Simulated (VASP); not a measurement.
**Input and output of a VASP r²SCAN single-point calculation on LaAs (strained measured structure)**

INCAR

```
ENCUT = 520
LREAL = .FALSE.
LASPH = .TRUE.
EDIFF = 1E-7
ISIF = 2
PREC = Accurate
ISMEAR = -1
LCHARG = .FALSE.
NSW = 0
LWAVE = .FALSE.
NBANDS = 15
SIGMA = 0.02
METAGGA = R2SCAN
ALGO = Normal
NELM = 120
IBRION = -1
```

KPOINTS

```
KPOINTS created by Atomic Simulation Environment
0
Gamma
8 8 8
0 0 0
```

KPOINTS_OPT

```
special points
7
Reciprocal
0.0000000000 0.0000000000 0.0000000000 1
0.5000000000 0.0000000000 0.5000000000 1
0.6250000000 0.2500000000 0.6250000000 1
0.3750000000 0.3750000000 0.7500000000 1
0.5000000000 0.5000000000 0.5000000000 1
0.5000000000 0.2500000000 0.7500000000 1
0.0000000000 0.5000000000 0.5000000000 1
```

POSCAR

```
La As
 1.0000000000000000
     0.0000000000000000    3.1020285085000001    3.1020285085000001
     3.2782237277999999    0.0000000000000000    3.1020285085000001
     3.2782237277999999    3.1020285085000001    0.0000000000000000
 La  As
   1   1
Cartesian
  3.2782237277999995  3.1020285084999997  3.1020285084999997
  0.0000000000000000  0.0000000000000000  0.0000000000000000
```

VASP ran with the recommended PBE PAW datasets (16 valence electrons in the cell).

Command

```
mpirun -np 1 vasp_std
```

OSZICAR

```
N       E                     dE             d eps       ncg     rms          rms(c)
DAV:   1     0.921525519189E+02    0.92153E+02   -0.63610E+03  1778   0.139E+03
DAV:   2    -0.385229056130E+02   -0.13068E+03   -0.12170E+03  2206   0.210E+02
DAV:   3    -0.512869053888E+02   -0.12764E+02   -0.12346E+02  2551   0.970E+01
DAV:   4    -0.520739423893E+02   -0.78704E+00   -0.78443E+00  3254   0.164E+01
DAV:   5    -0.521092921524E+02   -0.35350E-01   -0.35330E-01  2277   0.303E+00    0.367E+00
DAV:   6    -0.480327385495E+02    0.40766E+01   -0.14744E+00  2783   0.783E+00    0.237E+00
DAV:   7    -0.480761774636E+02   -0.43439E-01   -0.11067E+00  3193   0.594E+00    0.102E+00
DAV:   8    -0.480654339235E+02    0.10744E-01   -0.32493E-01  3176   0.336E+00    0.797E-01
DAV:   9    -0.480689456147E+02   -0.35117E-02   -0.39615E-02  2884   0.130E+00    0.240E-01
DAV:  10    -0.480679040165E+02    0.10416E-02   -0.84303E-03  3161   0.706E-01    0.124E-01
DAV:  11    -0.480681432922E+02   -0.23928E-03   -0.21312E-03  3159   0.391E-01    0.386E-02
DAV:  12    -0.480681321373E+02    0.11155E-04   -0.21232E-04  3177   0.162E-01    0.214E-02
DAV:  13    -0.480681432982E+02   -0.11161E-04   -0.50241E-05  2469   0.439E-02    0.112E-02
DAV:  14    -0.480681470438E+02   -0.37456E-05   -0.59146E-05  2698   0.481E-02    0.271E-03
DAV:  15    -0.480681473687E+02   -0.32495E-06   -0.79030E-06  3046   0.198E-02    0.141E-03
DAV:  16    -0.480681472761E+02    0.92667E-07   -0.54987E-07  2133   0.493E-03
   1 F= -.48068147E+02 E0= -.48068126E+02  d E =-.423443E-04
       N       E                     dE             ncg
DAV:   1     0.237886272693E+04   -0.28228E+04      210
DAV:   2     0.146963688128E+04   -0.90923E+03      258
DAV:   3     0.137753442512E+04   -0.92102E+02      329
DAV:   4     0.137306917193E+04   -0.44653E+01      362
DAV:   5     0.137288798641E+04   -0.18119E+00      303
DAV:   6     0.137283848870E+04   -0.49498E-01      355
DAV:   7     0.137283779452E+04   -0.69418E-03      317
DAV:   8     0.137283773258E+04   -0.61945E-04      355
DAV:   9     0.137283773112E+04   -0.14585E-05      310
DAV:  10     0.137283773097E+04   -0.14483E-06      268
DAV:  11     0.137283773097E+04   -0.49949E-08      217
```

From OUTCAR

```
k-points           NKPTS =     59   k-points in BZ     NKDIM =     59   number of bands    NBANDS=     15

   NELECT =      16.0000    total number of electrons

   dimension x,y,z NGX =    36 NGY =   36 NGZ =   36
   dimension x,y,z NGXF=    72 NGYF=   72 NGZF=   72

  energy-cutoff  :      520.00
  volume of cell :       63.09
      direct lattice vectors                 reciprocal lattice vectors
     0.000000000  3.102028509  3.102028509    -0.152521622  0.161184850  0.161184850
     3.278223728  0.000000000  3.102028509     0.152521622 -0.161184850  0.161184850
     3.278223728  3.102028509  0.000000000     0.152521622  0.161184850 -0.161184850

 k-points in reciprocal lattice and weights: KPOINTS created by Atomic Simulation Env
   0.00000000  0.00000000  0.00000000       0.002
   0.12500000  0.00000000  0.00000000       0.016
   0.25000000  0.00000000  0.00000000       0.016
   0.37500000  0.00000000  0.00000000       0.016
   0.50000000  0.00000000  0.00000000       0.008
   0.12500000  0.12500000  0.00000000       0.008
   0.25000000  0.12500000  0.00000000       0.031
   0.37500000  0.12500000  0.00000000       0.031
   ...

 E-fermi :   5.4410

 k-point     1 :       0.0000    0.0000    0.0000
  band No.  band energies     occupation
      1     -28.2122      2.00000
      2     -11.3470      2.00000
      3     -11.3287      2.00000
      4     -11.3287      2.00000
      5      -4.8270      2.00000
      6       5.2414      1.99991
      7       5.3703      1.94317
      8       5.3703      1.94317
      9       6.9155      0.00000
     10       7.3076      0.00000
     11       7.3076      0.00000
     12       7.5938      0.00000
     13       7.8659      0.00000
     14       8.0372      0.00000
     15       8.2834      0.00000

 k-point     2 :       0.1250    0.0000    0.0000
  band No.  band energies     occupation
      1     -28.2083      2.00000
      2     -11.4046      2.00000
      3     -11.3477      2.00000
      4     -11.3296      2.00000
      5      -4.6726      2.00000
      6       4.6198      2.00000
      7       4.8856      2.00000
      8       4.9500      2.00000
      9       7.0899      0.00000
     10       7.3370      0.00000
     11       7.4626      0.00000
     12       7.8924      0.00000
     13       8.0218      0.00000
     14       8.1338      0.00000
     15       8.2933      0.00000

 k-point     3 :       0.2500    0.0000    0.0000
  band No.  band energies     occupation
      1     -28.1990      2.00000
      2     -11.5651      2.00000
      3     -11.3634      2.00000
      4     -11.3317      2.00000
      5      -4.2910      2.00000
      6       3.4739      2.00000
      7       4.2239      2.00000
      8       4.2592      2.00000
      9       7.2883      0.00000
     10       7.6604      0.00000
     11       7.7722      0.00000
     12       8.1004      0.00000
     13       8.1728      0.00000
     14       8.1845      0.00000
     15       8.2983      0.00000

 k-point     4 :       0.3750    0.0000    0.0000
  band No.  band energies     occupation
      1     -28.1896      2.00000
      2     -11.7159      2.00000
      3     -11.3783      2.00000
      4     -11.3338      2.00000
      5      -3.8876      2.00000
      6       2.5777      2.00000
      7       3.7605      2.00000
      8       3.7625      2.00000
      9       7.5825      0.00000
     10       7.9137      0.00000
     11       7.9499      0.00000
     12       8.1549      0.00000
     13       8.2000      0.00000
     14       8.2299      0.00000
     15       8.3027      0.00000

 k-point     5 :       0.5000    0.0000    0.0000
  band No.  band energies     occupation
      1     -28.1857      2.00000
      2     -11.7757      2.00000
      3     -11.3845      2.00000
      4     -11.3347      2.00000
      5      -3.7101      2.00000
      6       2.2376      2.00000
      7       3.5878      2.00000
      8       3.5984      2.00000
      9       7.7548      0.00000
     10       7.9723      0.00000
     11       7.9900      0.00000
     12       8.1680      0.00000
     13       8.2037      0.00000
     14       8.2441      0.00000
     15       8.3044      0.00000

 k-point     6 :       0.1250    0.1250    0.0000
  band No.  band energies     occupation
      1     -28.2067      2.00000
      2     -11.3992      2.00000
      3     -11.3623      2.00000
      4     -11.3517      2.00000
      5      -4.6154      2.00000
      6       4.1686      2.00000
      7       5.0088      2.00000
      8       5.1178      2.00000
      9       6.8588      0.00000
     10       7.4297      0.00000
     11       7.6943      0.00000
     12       7.7241      0.00000
     13       8.0453      0.00000
     14       8.1259      0.00000
     15       8.3314      0.00000

 k-point     7 :       0.2500    0.1250    0.0000
  band No.  band energies     occupation
      1     -28.1989      2.00000
      2     -11.5218      2.00000
      3     -11.3777      2.00000
      4     -11.3559      2.00000
      5      -4.3488      2.00000
      6       3.4294      2.00000
      7       4.4989      2.00000
      8       4.6716      2.00000
      9       6.8107      0.00000
     10       7.7533      0.00000
     11       7.8771      0.00000
     12       7.9850      0.00000
     13       8.1563      0.00000
     14       8.1591      0.00000
     15       8.3116      0.00000

 k-point     8 :       0.3750    0.1250    0.0000
  band No.  band energies     occupation
      1     -28.1895      2.00000
      2     -11.6652      2.00000
      3     -11.3926      2.00000
      4     -11.3603      2.00000
      5      -4.0238      2.00000
      6       2.8363      2.00000
      7       3.8868      2.00000
      8       4.1161      2.00000
      9       7.1449      0.00000
     10       7.9352      0.00000
     11       7.9817      0.00000
     12       8.1142      0.00000
     13       8.1832      0.00000
     14       8.2194      0.00000
     15       8.2975      0.00000

 k-point     9 :       0.5000    0.1250    0.0000
  band No.  band energies     occupation
      1     -28.1841      2.00000
      2     -11.7424      2.00000
      3     -11.3998      2.00000
      4     -11.3677      2.00000
      5      -3.8280      2.00000
      6       2.4939      2.00000
      7       3.6825      2.00000
      8       3.7522      2.00000
      9       7.6038      0.00000
     10       7.9518      0.00000
     11       7.9896      0.00000
     12       8.1571      0.00000
     13       8.1898      0.00000
     14       8.2391      0.00000
     15       8.2919      0.00000

 k-point    10 :      -0.3750    0.1250    0.0000
  band No.  band energies     occupation
      1     -28.1858      2.00000
      2     -11.7163      2.00000
      3     -11.4017      2.00000
      4     -11.3652      2.00000
      5      -3.8850      2.00000
      6       2.5568      2.00000
      7       3.6734      2.00000
      8       3.8934      2.00000
      9       7.6416      0.00000
     10       7.9067      0.00000
     11       7.9594      0.00000
     12       8.1625      0.00000
     13       8.1871      0.00000
     14       8.2327      0.00000
     15       8.2917      0.00000

 k-point    11 :      -0.2500    0.1250   -0.0000
  band No.  band energies     occupation
      1     -28.1936      2.00000
      2     -11.6033      2.00000
      3     -11.3943      2.00000
      4     -11.3532      2.00000
      5      -4.1604      2.00000
      6       3.0554      2.00000
      7       3.8920      2.00000
      8       4.3845      2.00000
      9       7.3551      0.00000
     10       7.6622      0.00000
     11       7.9836      0.00000
     12       8.1374      0.00000
     13       8.1722      0.00000
     14       8.1961      0.00000
     15       8.2952      0.00000

 k-point    12 :      -0.1250    0.1250    0.0000
  band No.  band energies     occupation
      1     -28.2029      2.00000
      2     -11.4732      2.00000
      3     -11.3676      2.00000
      4     -11.3428      2.00000
      5      -4.4856      2.00000
      6       3.8503      2.00000
      7       4.3594      2.00000
      8       4.8978      2.00000
      9       7.1581      0.00000
     10       7.3677      0.00000
     11       7.8537      0.00000
     12       8.0805      0.00000
     13       8.1101      0.00000
     14       8.1375      0.00000
     15       8.3003      0.00000

 k-point    13 :       0.2500    0.2500    0.0000
  band No.  band energies     occupation
      1     -28.1933      2.00000
      2     -11.5304      2.00000
      3     -11.4071      2.00000
      4     -11.3994      2.00000
      5      -4.3120      2.00000
      6       3.1807      2.00000
      7       4.7821      2.00000
      8       4.9086      2.00000
      9       6.1864      0.00000
     10       7.8859      0.00000
     11       7.9680      0.00000
     12       8.0535      0.00000
     13       8.1185      0.00000
     14       8.1734      0.00000
     15       8.4460      0.00000

 ...

  Total       -2.5319356     -0.6054986     -0.6054986      0.0000000      0.0000000      0.0000000
  in kB      -64.2988308    -15.3767151    -15.3767151      0.0000000      0.0000000      0.0000000
  external PRESSURE =     -31.6840870 kB  Pullay stress =       0.0000000 kB

 POSITION                                       TOTAL-FORCE (eV/Angst)
 -----------------------------------------------------------------------------------
      3.27822      3.10203      3.10203         0.000000      0.000000      0.000000
      0.00000      0.00000      0.00000        -0.000000     -0.000000     -0.000000
 -----------------------------------------------------------------------------------
    total drift:                               -0.000000     -0.000000      0.000000

  FREE ENERGIE OF THE ION-ELECTRON SYSTEM (eV)
  ---------------------------------------------------
  free  energy   TOTEN  =       -48.0681472761 eV

  energy  without entropy=      -48.0681049318  energy(sigma->0) =      -48.06812610
```

* gap between bands v and c: 0.15 eV
* least direct gap: 0.47 eV
* pressure: -3.2 GPa

Band v is the last that the valence electrons fill when counted band by band, and c is the next.

The run took about 3.4 min on one core of a shared host (Intel Xeon Platinum 8488C) and held 0.27 GiB at most.
